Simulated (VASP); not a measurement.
HfTeS, 3 atoms in the cell. It takes space group P3m1 (No. 156, trigonal). The conventional cell has a = 3.815 Å, b = 3.815 Å, c = 6.606 Å, α = 90.00°, β = 90.00°, γ = 120.00°. Hf (site symmetry 3m) is surrounded by 3 S at 2.54 Å and 3 Te at 2.89 Å. Around Te (site symmetry 3m) lie 3 Hf at 2.89 Å. S (site symmetry 3m) is surrounded by 3 Hf at 2.54 Å. The cell comes from a database or a generator and needn't be the stable form of this composition. The cell isn't the ideal one: the database's cell and atoms.

| Quantity | Value |
| --- | --- |
| Program | VASP 6.6.1 |
| Task | single point |
| Functional | PBEsol |
| Potentials or basis | VASP PAW PBE potentials, release 64 (Hf_pv, Te, S) |
| Cutoff | 520 eV |
| k mesh | 12 × 12 × 6 |
| Occupations | gaussian, width 0.1 eV |
| Spin | no spin polarisation |
| Dipole correction | no |
| Further INCAR settings | ALGO = Fast; EDIFF = 1e-06; NBANDS = 18 |

Potentials or basis: VASP PAW PBE potentials, release 64 (Hf_pv, Te, S).

Launch:

```console
$ cat potpaw_PBE.64/Hf_pv/POTCAR potpaw_PBE.64/Te/POTCAR potpaw_PBE.64/S/POTCAR > POTCAR
$ mpirun -np 1 vasp_std > vasp.out
```

Hardware: 1 thread of Intel(R) Xeon(R) 6975P-C (Granite Rapids), on a shared host.

Task: Estimate the wall time of this run.

Result: Wall time 58 s on 1 thread of Intel(R) Xeon(R) 6975P-C (Granite Rapids) (shared host), peak memory 0.31 GiB. Counts: scf iterations 15, k points 100.
